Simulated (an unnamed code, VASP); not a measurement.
**AlPt: VASP beside the unnamed code**

Wanted: the spread between two codes on one cell, functional and k mesh. The cell is taken from a series of runs on this material, whose earlier steps may have relaxed, scaled, displaced or heated it; both programs get it as it stands.

Program: the unnamed code. Level of theory: plane waves, with VASP 6.6.1 beside it; LDA. Results are calculated unless marked as measured.

## (1) The starting structure

It takes space group Pm-3m (No. 221, cubic). The conventional cell has a = 3.039 Å, b = 3.039 Å, c = 3.039 Å, α = 90.00°, β = 90.00°, γ = 90.00°. Nearest to Al lie 8 Pt at 2.63 Å. Nearest to Pt lie 8 Al at 2.63 Å. Farther neighbours are not listed.

## (2) VASP: relaxation of cell and atoms, LDA

The relaxed volume is the usual yardstick between codes: in a stiff, nearly cubic crystal its relative difference is about their pressure difference at one cell divided by the bulk modulus.

Lines of VASP's logs that name or quote its potential files are left out.

INCAR

```
SYSTEM = AlPt
PREC = Accurate
ENCUT = 500
EDIFF = 1E-07
NELM = 120
ISMEAR = 1
SIGMA = 0.15
LREAL = .FALSE.
ALGO = Normal
GGA = CA
NBANDS = 12
LASPH = .TRUE.
LORBIT = 11
LWAVE = .FALSE.
LCHARG = .FALSE.
ISIF = 3
IBRION = 2
NSW = 80
EDIFFG = -0.005
GGA_COMPAT = .FALSE.
NELMIN = 4
```

POSCAR

```
AlPt
1.0
    3.0387850000      0.0000000000      0.0000000000
    0.0000000000      3.0387850000      0.0000000000
    0.0000000000      0.0000000000      3.0387850000
Al Pt
1 1
Direct
    0.0000000000      0.0000000000      0.0000000000
    0.5000001645      0.5000001645      0.5000001645
```

KPOINTS

```
Automatic mesh
0
Gamma
12 12 12
0 0 0
```

Potentials, in the order of the species: Al and Pt (LDA family, release 64).

The run is started by

```
$ mpirun -np 1 vasp_std
```

Numbers of over 12 decimals in the logs are rounded to 6 here.

Log:

```text
[banner, memory and clock lines left out]
running    1 mpi-ranks, on    1 nodes
 distrk:  each k-point on    1 cores,    1 groups
 distr:  one band on    1 cores,    1 groups

 POSCAR found type information on POSCAR AlPt
 POSCAR found :  2 types and       2 ions
 LDA part: xc-table for (Slater(with rela. corr.)+CA(PZ))
 , standard interpolation
 POSCAR, INCAR and KPOINTS ok, starting setup
 FFT: planning ... GRIDC
 FFT: planning ... GRID_SOFT
 FFT: planning ... GRID
 WAVECAR not read
 entering main loop
       N       E                     dE             d eps       ncg     rms          rms(c)
DAV:   1     0.406383248223E+02    0.40638E+02   -0.55554E+03  2120   0.868E+02
DAV:   2    -0.130513724705E+02   -0.53690E+02   -0.49781E+02  2324   0.178E+02
DAV:   3    -0.141605635970E+02   -0.11092E+01   -0.11013E+01  2384   0.237E+01
DAV:   4    -0.141654934855E+02   -0.49299E-02   -0.49294E-02  2236   0.200E+00
DAV:   5    -0.141655351144E+02   -0.41629E-04   -0.41629E-04  2432   0.186E-01    0.117E+01
DAV:   6    -0.136820528529E+02    0.48348E+00   -0.20455E+00  2088   0.117E+01    0.458E+00
DAV:   7    -0.136253533666E+02    0.56699E-01   -0.55588E-02  2136   0.197E+00    0.266E+00
DAV:   8    -0.136033157666E+02    0.22038E-01   -0.18213E-02  2268   0.100E+00    0.254E-01
DAV:   9    -0.136032171859E+02    0.98581E-04   -0.52652E-04  2208   0.174E-01    0.881E-02
DAV:  10    -0.136032027434E+02    0.14443E-04   -0.67961E-05  2324   0.797E-02    0.120E-02
DAV:  11    -0.136032026395E+02    0.10387E-06   -0.67285E-07  2304   0.781E-03    0.412E-03
DAV:  12    -0.136032025448E+02    0.94730E-07   -0.20287E-07  1788   0.291E-03
   1 F= -.13603203E+02 E0= -.13603238E+02  d E =-.136032E+02
 curvature:   0.00 expect dE= 0.000E+00 dE for cont linesearch  0.000E+00
 trial: gam= 0.00000 g(F)=  0.000E+00 g(S)=  0.924E-03 ort = 0.000E+00 (trialstep = 0.100E+01)
 search vector abs. value=  0.924E-03
 bond charge predicted
       N       E                     dE             d eps       ncg     rms          rms(c)
DAV:   1    -0.136113414432E+02   -0.81388E-02   -0.13990E-01  2072   0.361E+00    0.617E-01
DAV:   2    -0.136030771917E+02    0.82643E-02   -0.41860E-02  2056   0.171E+00    0.146E-01
DAV:   3    -0.136029117702E+02    0.16542E-03   -0.50587E-04  2064   0.198E-01    0.865E-02
DAV:   4    -0.136028653485E+02    0.46422E-04   -0.13521E-04  2132   0.655E-02    0.160E-02
DAV:   5    -0.136028668413E+02   -0.14928E-05   -0.60626E-06  2268   0.183E-02    0.782E-03
DAV:   6    -0.136028673973E+02   -0.55604E-06   -0.94283E-07  2236   0.779E-03    0.687E-04
DAV:   7    -0.136028673895E+02    0.78386E-08   -0.64767E-08  1112   0.188E-03
   2 F= -.13602867E+02 E0= -.13602877E+02  d E =0.335155E-03
 trial-energy change:    0.000335  1 .order    0.000330   -0.000924    0.001583
 step:   0.3655(harm=  0.3684)  dis= 0.00000  next Energy=   -13.603371 (dE=-0.169E-03)
 bond charge predicted
       N       E                     dE             d eps       ncg     rms          rms(c)
DAV:   1    -0.136067859877E+02   -0.39186E-02   -0.56310E-02  2068   0.229E+00    0.403E-01
DAV:   2    -0.136034561077E+02    0.33299E-02   -0.16859E-02  2052   0.108E+00    0.857E-02
DAV:   3    -0.136033880271E+02    0.68081E-04   -0.20852E-04  2052   0.128E-01    0.498E-02
DAV:   4    -0.136033691344E+02    0.18893E-04   -0.53858E-05  2124   0.414E-02    0.101E-02
DAV:   5    -0.136033698015E+02   -0.66708E-06   -0.24131E-06  2272   0.116E-02    0.495E-03
DAV:   6    -0.136033700601E+02   -0.25864E-06   -0.37941E-07  2200   0.479E-03    0.444E-04
DAV:   7    -0.136033700558E+02    0.43590E-08   -0.28091E-08  1028   0.122E-03
   3 F= -.13603370E+02 E0= -.13603397E+02  d E =-.167511E-03
 curvature:  -0.18 expect dE=-0.155E-09 dE for cont linesearch -0.155E-09
 trial: gam= 0.00000 g(F)=  0.378E-48 g(S)=  0.840E-09 ort =-0.881E-06 (trialstep = 0.873E+00)
 search vector abs. value=  0.940E-09
 reached required accuracy - stopping structural energy minimisation
```

From OUTCAR (step 2):

```text
ion  position               nearest neighbor table
   1  0.000  0.000  0.000-   2 2.63   2 2.63   2 2.63   2 2.63   2 2.63   2 2.63   2 2.63   2 2.63

  LATTYP: Found a simple cubic cell.
 ALAT       =     3.0387850000

 Subroutine GETGRP returns: Found 48 space group operations
 (whereof 48 operations were pure point group operations)

The static configuration has the point symmetry O_h .

 Found     84 irreducible k-points:

   k-points           NKPTS =     84   k-points in BZ     NKDIM =     84   number of bands    NBANDS=     12

   dimension x,y,z NGX =    24 NGY =   24 NGZ =   24
   dimension x,y,z NGXF=    48 NGYF=   48 NGZF=   48

   ENCUT  =  500.0 eV  36.75 Ry    6.06 a.u.   5.54  5.54  5.54*2*pi/ulx,y,z

   NELECT =      13.0000    total number of electrons

 k-points in reciprocal lattice and weights: Automatic mesh
   0.00000000  0.00000000  0.00000000       0.001
   0.08333333  0.00000000  0.00000000       0.003
   0.16666667  0.00000000  0.00000000       0.003
   0.25000000  0.00000000  0.00000000       0.003
   0.33333333  0.00000000  0.00000000       0.003
   0.41666667  0.00000000  0.00000000       0.003
   0.50000000  0.00000000  0.00000000       0.002
   0.08333333  0.08333333  0.00000000       0.007
   0.16666667  0.08333333  0.00000000       0.014
[...]
0.50000000  0.50000000  0.41666667       0.003
   0.50000000  0.50000000  0.50000000       0.001

 average (electrostatic) potential at core
       1 -67.7555       2 -63.3413

 E-fermi :  11.3772

 k-point     1 :       0.0000    0.0000    0.0000
  band No.  band energies     occupation
    ...
      2       5.3848      2.00000
      3       5.3848      2.00000
      4       8.5828      2.00000
      5       8.5828      2.00000
      6       8.5828      2.00000
      7      15.2469      0.00000
      8      15.2469      0.00000
      9      15.2469      0.00000
     10      20.6212      0.00000
     11      20.6212      0.00000
    ...

 k-point     2 :       0.0833    0.0000    0.0000
  band No.  band energies     occupation
    ...
      2       5.4226      2.00000
      3       5.4363      2.00000
      4       8.4482      2.00000
      5       8.4482      2.00000
      6       8.5967      2.00000
      7      14.5056      0.00000
      8      15.4897      0.00000
      9      15.4897      0.00000
     10      20.3481      0.00000
     11      20.9341      0.00000
    ...

 k-point     3 :       0.1667    0.0000    0.0000
  band No.  band energies     occupation
    ...
      2       5.5286      2.00000
      3       5.5484      2.00000
      4       8.1141      2.00000
      5       8.1141      2.00000
      6       8.6351      2.00000
      7      13.0761     -0.00000
      8      16.1478      0.00000
      9      16.1478      0.00000
     10      19.6670      0.00000
     11      21.1770      0.00000
    ...

  Total       -0.0001077     -0.0001077     -0.0001077      0.0000000     -0.0000000     -0.0000000
  in kB       -0.0061316     -0.0061316     -0.0061316      0.0000000     -0.0000000     -0.0000000
  external PRESSURE =      -0.0061316 kB  Pullay stress =       0.0000000 kB

  energy-cutoff  :      500.00
  volume of cell :       28.14
      direct lattice vectors                 reciprocal lattice vectors
     3.041811517  0.000000000 -0.000000000     0.328751467 -0.000000000 -0.000000000
     0.000000000  3.041811517 -0.000000000     0.000000000  0.328751467  0.000000000
     0.000000000  0.000000000  3.041811517     0.000000000  0.000000000  0.328751467

 POSITION                                       TOTAL-FORCE (eV/Angst)
 -----------------------------------------------------------------------------------
      0.00000      0.00000      0.00000         0.000000      0.000000      0.000000
      1.52091      1.52091      1.52091        -0.000000      0.000000      0.000000
 -----------------------------------------------------------------------------------
    total drift:                               -0.000150     -0.000150     -0.000150

  FREE ENERGIE OF THE ION-ELECTRON SYSTEM (eV)
  ---------------------------------------------------
  free  energy   TOTEN  =       -13.6033700558 eV

  energy  without entropy=      -13.6034498381  energy(sigma->0) =      -13.60339665

 reached required accuracy - stopping structural energy minimisation

 total charge
# of ion       s       p       d       tot
------------------------------------------
    1        0.362   0.392   0.000   0.754
    2        0.710   0.640   8.255   9.605
--------------------------------------------------
tot          1.072   1.032   8.255  10.359

[... 3 further parts left out ...]
```

CONTCAR:

```
AlPt
   1.00000000000000
     3.0418115172989979    0.0000000000000000   -0.0000000000000000
     0.0000000000000000    3.0418115172989979   -0.0000000000000000
     0.0000000000000000    0.0000000000000000    3.0418115172989979
  Al              Pt
     1     1
Direct
     0.0000000000000000    0.0000000000000000    0.0000000000000000
     0.5000001645000012    0.5000001645000012    0.5000001645000012
```

## (3) the unnamed code: relaxation of cell and atoms, LDA

The unnamed code runs on its default PAW (the set named soft_2) files.

The same cell, functional (in two slightly different forms), mesh and smearing now go to the unnamed code, which takes its cutoff from its data sets.

input.yaml

```yaml
crystal:
  lattice:
    - [3.0387852315, 0.0, 0.0]
    - [0.0, 3.0387852315, 0.0]
    - [0.0, 0.0, 3.0387852315]
  atoms:
    - { symbol: Al, position: [0.0, 0.0, 0.0] }
    - { symbol: Pt, position: [0.5, 0.5, 0.5] }
kpoints:
  mp_grid: { grid: [12, 12, 12] }
hamiltonian:
  xc: lda
scf:
  occupations: { method: methfessel_paxton, width: 0.15 }
output:
  forces: true
  stress: true
  eigenvalues: true
relax:
  adjacent_minimum: "off"
  f_tol: 0.001
  max_steps: 60
  cell: { stress_tol: 0.01 }
```

The run is started by

```
$ dft run input.yaml --threads 2 --pin off --max-ram 5120MiB --backend cpu --events-out ev --progress --plain --runs-dir out
```

Log:

```text
Engine: dft, x86_64-unknown-linux-gnu
Pseudopotentials: kind: paw
Pseudopotential: Al, paw, valence charge 3, recommended cutoff 420 eV (normal), Al.paw
Pseudopotential: Pt, paw, valence charge 18, recommended cutoff 420 eV (normal), Pt.paw
Functional definition: SPW92
  exchange = slater_x
  correlation = pw_c
Crystal: 2 atoms, lattice volume = 28.061 Å³
Basis set: ecut = 420 eV, 515 PW (Γ)
Bands: 15, of which v1, the nominal top of the filled ones, is band 11 counted from 1 (10 counted from 0)
Symmetry: 48 space group operations
Space group: Pm-3m (ITA 221), of the structure as read, at distance tolerance 3.0e-5 Å
k-points: 84 of 1728
Non-local potential: Al, projectors of the file, l = 0: 2, l = 1: 2, l = 2: 1
Non-local potential: Pt, projectors of the file, l = 0: 3, l = 1: 2, l = 2: 2, l = 3: 1
PAW form: soft (Blöchl's): semilocal exchange-correlation on the pseudo side does not see the compensation charge
PAW frozen core: Al, regenerated for the run's functional, and the local potential with it (the file was generated under x = pbe(κ = 0.804, μ = 0.219515), c = pbe(β = 0.066725))
PAW frozen core: Pt, regenerated for the run's functional, and the local potential with it (the file was generated under x = pbe(κ = 0.804, μ = 0.219515), c = pbe(β = 0.066725))
PAW one-centre angular grid: Al, 110 points (default); XC on 64 Gauss nodes
PAW one-centre angular grid: Pt, 590 points (default); XC on 64 Gauss nodes
Initial density: superposition of atomic densities (neutral atoms: chi_scale 0, normalization atom), corrected by the library's trained network
Initial wavefunctions: pseudopotential atomic-orbital guess
Functional: x = slater, c = lda
SCF iter   1: F=—  HF=-12759.772930 eV  |F-HF|=—  |Δ(HF+E_count)|=         —  Δρ=4.19e-3  dr2=1.82e-3  ethr=1.77e-3  ⟨swp⟩=5.1  Hψ=6143  notcnv=0
preconditioner: auto → none  [insulator: Δε(μ)=0.108 eV  Ē_g=10.678 eV  σ=0.150 eV  W_gap=0.52  n_scr=6 (ndim 8)  ℏωp=25.3 eV  f_vac=0.000  D(μ)=0.58/eV (n_scr^D=0)  ε∞_Penn≈6.6]
SCF iter   2: F=—  HF=-12759.773450 eV  |F-HF|=—  |Δ(HF+E_count)|=   5.20e-4  S|Δr|=    0.00e0  Δρ=2.03e-3  dr2=3.76e-4  ethr=8.66e-6  ⟨swp⟩=2.1  Hψ=2419  notcnv=0
SCF iter   3: F=—  HF=-12759.773421 eV  |F-HF|=—  |Δ(HF+E_count)|=   2.92e-5  S|Δr|=    0.00e0  Δρ=9.79e-5  dr2=2.95e-6  ethr=1.79e-6  ⟨swp⟩=1.0  Hψ=1231  notcnv=0
SCF iter   4: F=—  HF=-12759.773420 eV  |F-HF|=—  |Δ(HF+E_count)|=   1.06e-6  S|Δr|=    0.00e0  Δρ=2.46e-5  dr2=7.20e-8  ethr=4.76e-10  ⟨swp⟩=3.9  Hψ=5551  notcnv=0
SCF iter   5: F=-12759.773419 eV  HF=-12759.773419 eV  |F-HF|=4.90e-9  |Δ(HF+E_count)|=   1.37e-8  S|Δr|=    0.00e0  Δρ=6.67e-6  dr2=6.10e-9  ethr=3.43e-10  ⟨swp⟩=2.3  Hψ=4533  notcnv=0
SCF 1 converged in 5 iterations: F = -12759.773419 eV  dr2 = 6.10e-9
  greatest PAW one-centre occupation: 1.000 electrons in one spin orbital (limit 2), on the Pt atom at site 1 (counted from 0), in its partial waves of l = 0
relax step   1: F+E_penalty+E_count = -12759.77341948 eV  Δ(F+E_penalty+E_count) = +0.000e0 eV  max|allowed force component| = 2.317e-29 eV/Å  Δτ_max = 0.0000 Å  P = +0.001 GPa  Ω = 28.061 Å³  (5 SCF iters, dr2 threshold 1.00e-7 eV, accepted)
Initial density: handed on by an earlier stage of this run
Initial wavefunctions: pseudopotential atomic-orbital guess (no wavefunctions were taken with the density)
iter 1 solved again at ethr=6.96e-9 eV; its pass at ethr=3.10e-3 eV (dr2=1.46e-6 eV) is discarded
SCF iter   1: F=—  HF=-12759.773420 eV  |F-HF|=—  |Δ(HF+E_count)|=         —  Δρ=6.74e-6  dr2=6.57e-9  ethr=6.96e-9  ⟨swp⟩=3.6  Hψ=9856  notcnv=0
preconditioner: auto → none  [insulator: Δε(μ)=0.106 eV  Ē_g=10.670 eV  σ=0.150 eV  W_gap=0.51  n_scr=6 (ndim 8)  ℏωp=25.3 eV  f_vac=0.000  D(μ)=0.58/eV (n_scr^D=0)  ε∞_Penn≈6.6]
SCF iter   2: F=—  HF=-12759.773419 eV  |F-HF|=—  |Δ(HF+E_count)|=   1.31e-7  S|Δr|=    0.00e0  Δρ=2.18e-6  dr2=9.58e-10  ethr=3.13e-11  ⟨swp⟩=2.0  Hψ=2134  notcnv=0
SCF iter   3: F=—  HF=-12759.773419 eV  |F-HF|=—  |Δ(HF+E_count)|=  3.06e-10  S|Δr|=    0.00e0  Δρ=8.52e-7  dr2=1.56e-10  ethr=4.56e-12  ⟨swp⟩=1.0  Hψ=1260  notcnv=0
SCF iter   4: F=-12759.773419 eV  HF=-12759.773419 eV  |F-HF|=1.82e-12  |Δ(HF+E_count)|=  5.82e-11  S|Δr|=    0.00e0  Δρ=4.28e-8  dr2=3.92e-13  ethr=1.00e-12  ⟨swp⟩=3.3  Hψ=5564  notcnv=0
SCF 2 converged in 4 iterations: F = -12759.773419 eV  dr2 = 3.92e-13
relax step   2: F+E_penalty+E_count = -12759.77341949 eV  Δ(F+E_penalty+E_count) = -1.934e-9 eV  max|allowed force component| = 2.291e-29 eV/Å  Δτ_max = 0.0000 Å  P = +0.002 GPa  Ω = 28.061 Å³  stress off target by 1.61e-3 GPa  SCF on the basis re-selected at this cell (its energy is not comparable with the rows above)  (4 SCF iters)
basis re-selected at this cell: Δ(F+E_penalty+E_count) = -1.934e-9 eV, ΔP = +0.000 GPa vs the last step (what re-selecting the basis moved, of the pressure what is left beyond the Pulay correction that the steps carried, after the strain that the cell walked since its last selection, with what the two solves' SCF thresholds leave and, on support functions, any second-order correction that the steps lacked; it is no m [...]
SCF converged after 4 iterations
Stability not checked: this state was not tested for a lower state beside it, because cold or Methfessel-Paxton smearing, or corrected tetrahedra, fill the levels in a way that the test cannot read (fill_not_monotonic; see scf.lower_state_search)
Free energy (F): -12759.773419 eV
Harris-Foulkes:  -12759.773419 eV  (|F-HF|=1.82e-12)
Internal energy: -12759.773491 eV  (E = F + TS)
E sigma→0 (E₀):  -12759.773437 eV
Entropy (-TS):   0.000072 eV (0.036 meV/atom)
Fermi energy:    17.771666 eV
--- Per-component energies (eV) ---
  E_band       = -207.220611
  E_kinetic    = 667.766475
  E_local      = -2097.869405  (includes V_loc(G=0)·N_el)
  E_nonlocal   = 216.610235
  E_hartree    = 821.030324
  E_xc         = -302.620000
  E_vxc        = -335.845923  (∫ρ·V_xc dr)
  E_paw        = -9621.435998  (= ΣΔE_a)
  E_vpaw       = -299.942845  (= ΣTr[D̂ρ^β])
  E_aug_tail   = 0.000171  (compensation charges beyond the density's cutoff)
  E_ewald      = -2443.774880
  E_core_change = 0.519586  (= ΣΔE_core)
  E_smearing   = 0.000072  (= −TS)
  E_closure    = 0.000000  (closes the sum)
  Σ components = -12759.773419   (vs F -12759.773419, Δ=0.00e0)
--- Forces (eV/Å), atoms counted from 1 ---
  atom   1  Al    -0.00000000     0.00000000     0.00000000
  atom   2  Pt     0.00000000    -0.00000000     0.00000000
  max |Σ_I F_I| component: 4.25e-29 eV/Å
--- Stress (GPa, compression-positive) ---
        0.001614      -0.000000       0.000000
       -0.000000       0.001614      -0.000000
        0.000000      -0.000000       0.001614
  P = ⅓ Tr σ = 0.0016 GPa (0.016 kbar)
--- Band table (eV; the first three rows and the last of 84) ---
  k-point 0: bands = [... 7 lower, 14.9762, 14.9762, 14.9762, 21.6561, 21.6561, 21.6561, 26.9740, 26.9740]
  k-point 1: bands = [... 7 lower, 14.8411, 14.8411, 14.9903, 20.9100, 21.8988, 21.8988, 26.7041, 27.2926]
  k-point 2: bands = [... 7 lower, 14.5060, 14.5060, 15.0291, 19.4743, 22.5561, 22.5561, 26.0297, 27.5455]
  k-point 83: bands = [... 7 lower, 16.3918, 16.3918, 18.4380, 19.4708, 19.4708, 19.4708, 22.8188, 24.0932]
--- Relaxed structure (1 steps of the walk, 1 accepted, 1 SCFs on fresh bases) ---
  F+E_penalty+E_count = -12759.77341949 eV   max|allowed force component| = 2.291e-29 eV/Å   (the final SCF, on the basis selected at the relaxed cell)
  cell:  # Å, volume = 28.0608 Å³
    - [3.0387852315, 0.0, 0.0]
    - [0.0, 3.0387852315, 0.0]
    - [0.0, 0.0, 3.0387852315]
  atoms:
    - { symbol: Al, position: [0.0, 0.0, 0.0] }
    - { symbol: Pt, position: [0.5, 0.5, 0.5] }
```

Run time: 1.7 s. Hardware: 2 threads of Intel Xeon Platinum 8488C (Sapphire Rapids), shared host; peak memory 0.39 GiB.

In the SCF lines HF is the Harris–Foulkes energy and dr2 the Hartree energy of the density residual, in eV; the loop may stop once dr2 is under the threshold and the program's other checks hold. Hψ counts applications of the Hamiltonian.

## (4) Comparison

Known differences besides the potentials themselves: the two LDA forms differ slightly; the data sets hold 21 valence electrons in the unnamed code (on its default PAW (the set named soft_2) files) and 13 in VASP; the cutoff is 420 eV in the unnamed code and 500 eV in VASP; VASP's log shows a relativistic correction to its local exchange, the unnamed code's none; the unnamed code adds a Pulay correction to the stress that steers its cell, VASP none. Total energies have different zeros and are not compared.

Compared:

| quantity | unnamed code | VASP | difference |
| --- | --- | --- | --- |
| volume (Å³) | 28.06 | 28.14 | -0.30 % |
| edge a after relaxation, in the typed setting (Å) | 3.039 | 3.042 | -0.10 % |

## (5) Results

```yaml
difference_in_volume_relaxation_of_cell_and_atoms_lda: -0.30 %
```

**Reading.** The difference in volume is -0.30 % (relaxation of cell and atoms, LDA), within the 1.2 % picked in this series as the mark of a large difference, as far as the stopping tolerances let one tell. The data sets hold unlike numbers of valence electrons (21 in the unnamed code and 13 in VASP), so part of the differences may come from the potentials. Such differences can come from data sets, numerical settings and the points named under the comparisons, not from the functional's error against experiment.

[Lines on the potential files, build, host, timing and source positions are cut from VASP's logs without a mark.]

[Logs are printed without paths, hosts, clocks, repeated set-up lines and the standing remarks that a program may print on its own settings, such as how far it seeks lower states.]

[Hosts, paths, dates, database ids (printed as entryN), source tags and the programs' standing remarks are cut or masked in the printed files.]

[VASP runs that did not converge can be left out without a line of their own.]
